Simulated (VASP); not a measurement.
# BeH8SO8 (I-4c2) in VASP: electric field gradients with r2SCAN

Aim: the electric field gradients of BeH8SO8 with r2SCAN.

Everything below comes from runs of VASP 6.6.1. Logs are shortened: lines on timing, memory, paths and dates and some standing lists are left out, and cuts for length are marked.

### Step 1. The cell of the first run

It takes space group I-4c2 (No. 120, tetragonal). Conventional cell: a = 7.935 Å, b = 7.935 Å, c = 10.661 Å, α = 90.00°, β = 90.00°, γ = 90.00°. Be (site symmetry -4) has 4 O at 1.61 Å within 2.1 Å. Within 1.3 Å of H (site symmetry 1) lie 1 O at 0.99 Å. Within 1.3 Å of H (site symmetry 1) lie 1 O at 0.99 Å. Within 2.0 Å of S (site symmetry -4) lie 4 O at 1.47 Å. Within 1.3 Å of O (site symmetry 1) lie 2 H at 0.99 Å. O (site symmetry 1) has 1 S at 1.47 Å and 2 H at 1.61 to 1.67 Å within 2.0 Å.

### Step 2. Electric field gradients, r2SCAN

POSCAR reads:

```
BeH8SO8
1.0
   -3.9674866700      3.9674866700      5.3307463800
    3.9674866700     -3.9674866700      5.3307463800
    3.9674866700      3.9674866700     -5.3307463800
Be H S O
2 16 2 16
Direct
    0.0000000000      0.0000000000      0.0000000000
    0.5000000000      0.5000000000      0.0000000000
    0.6674600900      0.0134606100      0.9081596000
    0.1053010100      0.7593004900      0.0918404000
    0.4865393900      0.8325399100      0.0918404000
    0.7406995100      0.3946989900      0.9081596000
    0.1674600900      0.2593004900      0.6539994800
    0.6053010100      0.5134606100      0.3460005200
    0.2406995100      0.3325399100      0.3460005200
    0.9865393900      0.8946989900      0.6539994800
    0.8418502400      0.1149003200      0.1913258900
    0.9235744300      0.6505243500      0.8086741100
    0.3850996800      0.6581497600      0.8086741100
    0.8494756500      0.5764255700      0.1913258900
    0.3418502400      0.1505243500      0.7269499200
    0.4235744300      0.6149003200      0.2730500800
    0.3494756500      0.1581497600      0.2730500800
    0.8850996800      0.0764255700      0.7269499200
    0.2500000000      0.7500000000      0.5000000000
    0.7500000000      0.2500000000      0.5000000000
    0.8173562500      0.0607787600      0.0336884700
    0.0270902900      0.7836677800      0.9663115300
    0.4392212400      0.6826437500      0.9663115300
    0.7163322200      0.4729097100      0.0336884700
    0.3173562500      0.2836677800      0.7565774900
    0.5270902900      0.5607787600      0.2434225100
    0.2163322200      0.1826437500      0.2434225100
    0.9392212400      0.9729097100      0.7565774900
    0.4135544000      0.9552781500      0.7126003800
    0.2426777700      0.7009540200      0.2873996200
    0.5447218500      0.0864456000      0.2873996200
    0.7990459800      0.2573222300      0.7126003800
    0.9135544000      0.2009540200      0.4582762500
    0.7426777700      0.4552781500      0.5417237500
    0.2990459800      0.5864456000      0.5417237500
    0.0447218500      0.7573222300      0.4582762500
```

INCAR.step1 reads:

```
ALGO     = Normal         # electronic algorithm
EDIFF    = 1E-4           # SCF threshold, eV
ENCUT    = 520            # plane-wave cutoff, eV
GGA      = PE             # functional
ISMEAR   = -1             # smearing method
LASPH    = T              # aspherical terms in the spheres
LCHARG   = F              # write CHGCAR
LREAL    = Auto         
LWAVE    = T              # write WAVECAR
NBANDS   = 88             # bands
NELM     = 100            # most SCF steps
PREC     = Accurate       # precision mode
SIGMA    = 0.02           # smearing width, eV
```

INCAR.step2 reads:

```
ALGO     = Normal         # electronic algorithm
EDIFF    = 1E-8           # SCF threshold, eV
ENCUT    = 520            # plane-wave cutoff, eV
ISIF     = 2              # what is computed and relaxed
ISMEAR   = -1             # smearing method
ISTART   = 1            
LASPH    = T              # aspherical terms in the spheres
LCHARG   = F              # write CHGCAR
LEFG     = T            
LMIXTAU  = T            
LREAL    = Auto         
LWAVE    = F              # write WAVECAR
METAGGA  = R2SCAN         # meta-GGA
NBANDS   = 88             # bands
NELM     = 100            # most SCF steps
PREC     = Accurate       # precision mode
SIGMA    = 0.02           # smearing width, eV
```

KPOINTS reads:

```
k-points
0
Gamma
  4 4 4
```

Potentials or basis: VASP PAW PBE potentials, release 64 (Be, H, S, O).

Started as:

```
$ cat potpaw_PBE.64/Be/POTCAR potpaw_PBE.64/H/POTCAR potpaw_PBE.64/S/POTCAR potpaw_PBE.64/O/POTCAR > POTCAR
$ cp INCAR.step1 INCAR
$ mpirun -np 1 vasp_std > vasp.out
$ cp INCAR.step2 INCAR
$ mpirun -np 1 vasp_std > vasp.out
```

OUTCAR:

```text
EDIFF = 1E-8
   ENCUT = 520
   ISIF = 2
   ISMEAR = -1
   ISTART = 1
   LASPH = T
   LREAL = Auto
   METAGGA = R2SCAN
   NELM = 100
   PREC = Accurate

 ion  position               nearest neighbor table
   1  0.000  0.000  0.000-  21 1.61  22 1.61  27 1.61  28 1.61
   2  0.500  0.500  0.000-  23 1.61  24 1.61  25 1.61  26 1.61
   3  0.667  0.013  0.908-  21 0.99
   4  0.105  0.759  0.092-  22 0.99
   5  0.487  0.833  0.092-  23 0.99
   6  0.741  0.395  0.908-  24 0.99
   7  0.167  0.259  0.654-  25 0.99
   8  0.605  0.513  0.346-  26 0.99
[... 8 lines left out ...]
  17  0.349  0.158  0.273-  27 0.99
[... 5 lines left out ...]
  23  0.439  0.683  0.966-   5 0.99  13 0.99   2 1.61
  24  0.716  0.473  0.034-   6 0.99  14 0.99   2 1.61
  25  0.317  0.284  0.757-   7 0.99  15 0.99   2 1.61
  26  0.527  0.561  0.243-   8 0.99  16 0.99   2 1.61
  27  0.216  0.183  0.243-   9 0.99  17 0.99   1 1.61
  28  0.939  0.973  0.757-  10 0.99  18 0.99   1 1.61
  29  0.414  0.955  0.713-  19 1.47
  30  0.243  0.701  0.287-  19 1.47
  31  0.545  0.086  0.287-  20 1.47
  32  0.799  0.257  0.713-  20 1.47
  33  0.914  0.201  0.458-  20 1.47
  34  0.743  0.455  0.542-  20 1.47
  35  0.299  0.586  0.542-  19 1.47
  36  0.045  0.757  0.458-  19 1.47

  LATTYP: Found a body centered tetragonal cell.
 ALAT       =     7.9349733400
 C/A-ratio  =     1.3436078867

  Lattice vectors:

 A1 = (  -3.9674866700,   3.9674866700,   5.3307463800)
 A2 = (   3.9674866700,  -3.9674866700,   5.3307463800)
 A3 = (   3.9674866700,   3.9674866700,  -5.3307463800)

Analysis of symmetry for initial positions (statically):
=====================================================================
 Subroutine PRICEL returns:
 Original cell was already a primitive cell.

 Routine SETGRP: Setting up the symmetry group for a
 body centered tetragonal supercell.

 Subroutine GETGRP returns: Found  8 space group operations
 (whereof  4 operations were pure point group operations)
 out of a pool of 16 trial point group operations.

The static configuration has the point symmetry S_4 .
 The point group associated with its full space group is D_2d.

Analysis of symmetry for dynamics (positions and initial velocities):
=====================================================================
 Subroutine PRICEL returns:
 Original cell was already a primitive cell.

 Routine SETGRP: Setting up the symmetry group for a
 body centered tetragonal supercell.

 Subroutine GETGRP returns: Found  8 space group operations
 (whereof  4 operations were pure point group operations)
 out of a pool of 16 trial point group operations.

The dynamic configuration has the point symmetry S_4 .
 The point group associated with its full space group is D_2d.

 Subroutine INISYM returns: Found  8 space group operations
 (whereof  4 operations are pure point group operations),
 and found     1 'primitive' translations

----------------------------------------------------------------------------------------

                                     Primitive cell

  volume of cell :     335.6441

  direct lattice vectors                    reciprocal lattice vectors
    -3.967486670  3.967486670  5.330746380     0.000000000  0.126024368  0.093795496
     3.967486670 -3.967486670  5.330746380     0.126024368  0.000000000  0.093795496
     3.967486670  3.967486670 -5.330746380     0.126024368  0.126024368  0.000000000

  length of vectors
     7.739428785  7.739428785  7.739428785     0.157097856  0.157097856  0.178225370

  position of ions in fractional coordinates (direct lattice)
     0.000000000  0.000000000  0.000000000
     0.500000000  0.500000000  0.000000000
     0.667460090  0.013460610  0.908159600
     0.105301010  0.759300490  0.091840400
     0.486539390  0.832539910  0.091840400
     0.740699510  0.394698990  0.908159600
[... 137 lines left out ...]
   POTIM  = 0.5000    time-step for ionic-motion
   TEBEG  =    0.0;   TEEND  =   0.0 temperature during run
   PSTRESS=    0.0 pullay stress
   NELECT =     128.0000    total number of electrons
   NUPDOWN=      -1.0000    fix difference up-down
   EMIN   =  10.00;   EMAX   =-10.00  energy-range for DOS
   EFERMI =   0.00;   METHOD = LEGACY
   ISMEAR =    -1;   SIGMA  =   0.02  broadening in eV -4-tet -1-fermi 0-gaus
   EFERMI_NEDOS =   21; number of points for ismear=-14 and -15
   IALGO  =     38    algorithm
   IMIX   =      4    mixing-type and parameters
     AMIX     =   0.40;   BMIX     =  1.00
     AMIX_MAG =   1.60;   BMIX_MAG =  1.00
  volume/ion in A,a.u.               =       9.32        62.92
  Fermi-wavevector in a.u.,A,eV,Ry     =   1.187185  2.243455 19.176172  1.409409
  Thomas-Fermi vector in A             =   2.323342
   LORBIT       =      0    0 simple, 1 ext, 2 COOP (PROOUT), +10 PAW based schemes
   METAGGA = R2SCAN    functional components
   LHFCALC =     F    Hartree Fock is set to
   AEXX    =    0.0000 exact exchange contribution
   IVDW    =     0    specifies the selected vdW correction
   LEPSILON=     F    determine dielectric tensor
   LRPA    =     F    only Hartree local field effects (RPA)
 non-spin polarized calculation
  energy-cutoff  :      520.00
  volume of cell :      335.64
 maximum number of plane-waves:      9058
 NGX is ok and might be reduce to    60
   NGX = 29   NGY = 29   NGZ = 29

 number of electron     127.9999989 magnetization

 Free energy of the ion-electron system (eV)
  ---------------------------------------------------
  ext. energy  EPLUGINS =         0.00000000
  ---------------------------------------------------
  free energy    TOTEN  =      -225.44219107 eV

  energy without entropy =     -225.44219107  energy(sigma->0) =     -225.44219107

 E-fermi :  -1.2340     XC(G=0):  -8.6698

 val. band max:       -1.7594305754   @ k =   0.5000   0.5000   0.0000
 cond. band min:       4.4972955700   @ k =   0.0000   0.0000   0.0000
 fundamental gap:      6.2567261454
 Fermi energy:        -1.2339631251

 k-point     1 :       0.0000    0.0000    0.0000
  band No.  band energies     occupation
      1     -25.6982      2.00000
      2     -25.6685      2.00000
      3     -22.2912      2.00000
      4     -22.2380      2.00000
      5     -22.1376      2.00000
      6     -22.1376      2.00000
[... 1016 lines left out ...]
     75       8.6460      0.00000
     76       8.8295      0.00000
 [bands above 76 left out]

------------------------ aborting loop because EDIFF is reached ----------------------------------------

  FORCE on cell =-STRESS in cart. coord.  units (eV):
  Direction    XX          YY          ZZ          XY          YZ          ZX
  --------------------------------------------------------------------------------------
  -------------------------------------------------------------------------------------
  Total        1.9156820      1.9156820      1.1793563      0.0000000      0.0000000      0.0000000
  in kB        9.1443960      9.1443960      5.6295886      0.0000000      0.0000000      0.0000000
  external PRESSURE =       7.9727936 kB  Pullay stress =       0.0000000 kB

 VOLUME and BASIS-vectors are now :
 -----------------------------------------------------------------------------
  energy-cutoff  :      520.00
  volume of cell :      335.64
      direct lattice vectors                 reciprocal lattice vectors
    -3.967486670  3.967486670  5.330746380     0.000000000  0.126024368  0.093795496
     3.967486670 -3.967486670  5.330746380     0.126024368  0.000000000  0.093795496
     3.967486670  3.967486670 -5.330746380     0.126024368  0.126024368  0.000000000

 POSITION                                       TOTAL-FORCE (eV/Angst)
 -----------------------------------------------------------------------------------
      0.00000      0.00000      0.00000         0.000000      0.000000     -0.000000
      0.00000      0.00000      5.33075         0.000000      0.000000     -0.000000
      1.00838      6.19785     -1.21135         0.007560      0.007182     -0.016941
      2.95911     -2.23036      4.11939        -0.007560     -0.007182     -0.016941
      1.73713     -1.00838      6.54210        -0.007182     -0.007560      0.016941
      2.23036      4.97586      1.21135         0.007182      0.007560      0.016941
[... 28 lines left out ...]
      3.28954      1.00903      1.83254        -0.086919      0.116916     -0.098128
      4.64544     -1.00903      1.83254         0.086919     -0.116916     -0.098128
 -----------------------------------------------------------------------------------
    total drift:                                0.000002     -0.000002     -0.000000

  FREE ENERGIE OF THE ION-ELECTRON SYSTEM (eV)
  ---------------------------------------------------
  free  energy   TOTEN  =      -225.4421910692 eV

  energy  without entropy=     -225.4421910692  energy(sigma->0) =     -225.44219107

 Electric field gradients (V/A^2)
---------------------------------------------------------------------
 ion       V_xx      V_yy      V_zz      V_xy      V_xz      V_yz
---------------------------------------------------------------------
   1      -0.575    -0.575     1.150    -0.001    -0.000    -0.000
   2      -0.575    -0.575     1.150    -0.001    -0.000    -0.000
   3     -14.312    23.751    -9.439     5.123    -0.107    16.844
   4     -14.312    23.752    -9.440     5.124     0.108   -16.844
   5      23.751   -14.312    -9.439     5.123    16.844    -0.107
   6      23.752   -14.312    -9.440     5.124   -16.844     0.108
[... 28 lines left out ...]
  35     -14.326    25.907   -11.581   -54.907    52.168   -83.225
  36     -14.325    25.906   -11.581   -54.908   -52.167    83.226
---------------------------------------------------------------------

 Electric field gradients after diagonalization (V/A^2)
 (convention: |V_zz| > |V_xx| > |V_yy|)
----------------------------------------------------------------------
 ion       V_xx      V_yy      V_zz     asymmetry (V_yy - V_xx)/ V_zz
----------------------------------------------------------------------
   1      -0.575    -0.574     1.150       0.001
   2      -0.575    -0.574     1.150       0.001
   3     -17.876   -13.408    31.284       0.143
   4     -17.876   -13.408    31.285       0.143
   5     -17.876   -13.408    31.284       0.143
   6     -17.876   -13.408    31.285       0.143
[... 28 lines left out ...]
  35     -79.445   -52.117   131.561       0.208
  36     -79.445   -52.116   131.561       0.208
----------------------------------------------------------------------

           NMR quadrupolar parameters

 Cq : quadrupolar parameter    Cq=e*Q*V_zz/h
 eta: asymmetry parameters     (V_yy - V_xx)/ V_zz
 Q  : nuclear electric quadrupole moment in mb (millibarn)
----------------------------------------------------------------------
 ion       Cq(MHz)       eta       Q (mb)
----------------------------------------------------------------------
   1       0.003       0.001       1.000
   2       0.003       0.001       1.000
   3       0.076       0.143       1.000
   4       0.076       0.143       1.000
   5       0.076       0.143       1.000
   6       0.076       0.143       1.000
[... 28 lines left out ...]
  35       0.318       0.208       1.000
  36       0.318       0.208       1.000
----------------------------------------------------------------------
```

It took 41 min on 1 thread of Intel Xeon Platinum 8259CL at 2.50GHz (Skylake/Cascade Lake), shared host; peak memory 0.7 GiB.

Results:

```
Free energy            : -225.4422 eV
Pressure               : 0.8 GPa
Largest force          : 0.176 eV/Å
Band gap on the k mesh : 6.26 eV, indirect (least direct gap 6.36 eV)
```

Forces on the atoms (eV/Å):
```
Be   0.000  0.000  0.000
Be   0.000  0.000  0.000
H    0.008  0.007 -0.017
H   -0.008 -0.007 -0.017
H   -0.007 -0.008  0.017
H    0.007  0.008  0.017
H   -0.008  0.007 -0.017
H    0.008 -0.007 -0.017
H   -0.007  0.008  0.017
H    0.007 -0.008  0.017
H    0.008 -0.005 -0.022
H   -0.008  0.005 -0.022
H    0.005 -0.008  0.022
H   -0.005  0.008  0.022
H   -0.008 -0.005 -0.022
H    0.008  0.005 -0.022
H    0.005  0.008  0.022
H   -0.005 -0.008  0.022
S    0.000  0.000  0.000
S    0.000  0.000  0.000
O   -0.007 -0.012  0.022
O    0.007  0.012  0.022
O    0.012  0.007 -0.022
O   -0.012 -0.007 -0.022
O    0.007 -0.012  0.022
O   -0.007  0.012  0.022
O    0.012 -0.007 -0.022
O   -0.012  0.007 -0.022
O    0.117  0.087  0.098
O   -0.117 -0.087  0.098
O   -0.087 -0.117 -0.098
O    0.087  0.117 -0.098
O   -0.117  0.087  0.098
O    0.117 -0.087  0.098
O   -0.087  0.117 -0.098
O    0.087 -0.117 -0.098
```

Stress tensor (GPa, compression positive):
```
0.91 0.00 0.00
0.00 0.91 0.00
0.00 0.00 0.56
```

Electric field gradients, principal values (V/Å²):
| atom | least | middle | greatest (by size) |
| --- | --- | --- | --- |
| 1 Be | -0.574 | -0.575 | 1.150 |
| 2 Be | -0.574 | -0.575 | 1.150 |
| 3 H | -13.408 | -17.876 | 31.284 |
| 4 H | -13.408 | -17.876 | 31.285 |
| 5 H | -13.408 | -17.876 | 31.284 |
| 6 H | -13.408 | -17.876 | 31.285 |
| 7 H | -13.408 | -17.876 | 31.285 |
| 8 H | -13.409 | -17.876 | 31.284 |
| 9 H | -13.408 | -17.876 | 31.285 |
| 10 H | -13.409 | -17.876 | 31.284 |
| 11 H | -11.657 | -17.019 | 28.676 |
| 12 H | -11.656 | -17.019 | 28.675 |
| 13 H | -11.657 | -17.019 | 28.676 |
| 14 H | -11.656 | -17.019 | 28.675 |
| 15 H | -11.658 | -17.019 | 28.677 |
| 16 H | -11.657 | -17.021 | 28.677 |
| 17 H | -11.658 | -17.019 | 28.677 |
| 18 H | -11.657 | -17.021 | 28.677 |
| 19 S | 0.218 | 0.220 | -0.438 |
| 20 S | 0.218 | 0.220 | -0.438 |
| 21 O | 24.938 | 108.032 | -132.970 |
| 22 O | 24.939 | 108.032 | -132.971 |
| 23 O | 24.938 | 108.032 | -132.970 |
| 24 O | 24.939 | 108.032 | -132.971 |
| 25 O | 24.940 | 108.031 | -132.971 |
| 26 O | 24.939 | 108.031 | -132.970 |
| 27 O | 24.940 | 108.031 | -132.971 |
| 28 O | 24.939 | 108.031 | -132.970 |
| 29 O | -52.116 | -79.443 | 131.559 |
| 30 O | -52.117 | -79.444 | 131.562 |
| 31 O | -52.116 | -79.443 | 131.559 |
| 32 O | -52.117 | -79.444 | 131.562 |
| 33 O | -52.117 | -79.445 | 131.561 |
| 34 O | -52.116 | -79.445 | 131.561 |
| 35 O | -52.117 | -79.445 | 131.561 |
| 36 O | -52.116 | -79.445 | 131.561 |

Caveat: without QUAD_EFG the Cq values of the log hold for a quadrupole moment of 1 mb, not for the nuclei; the PAW data sets were made with another functional, which shifts forces and pressure a little.
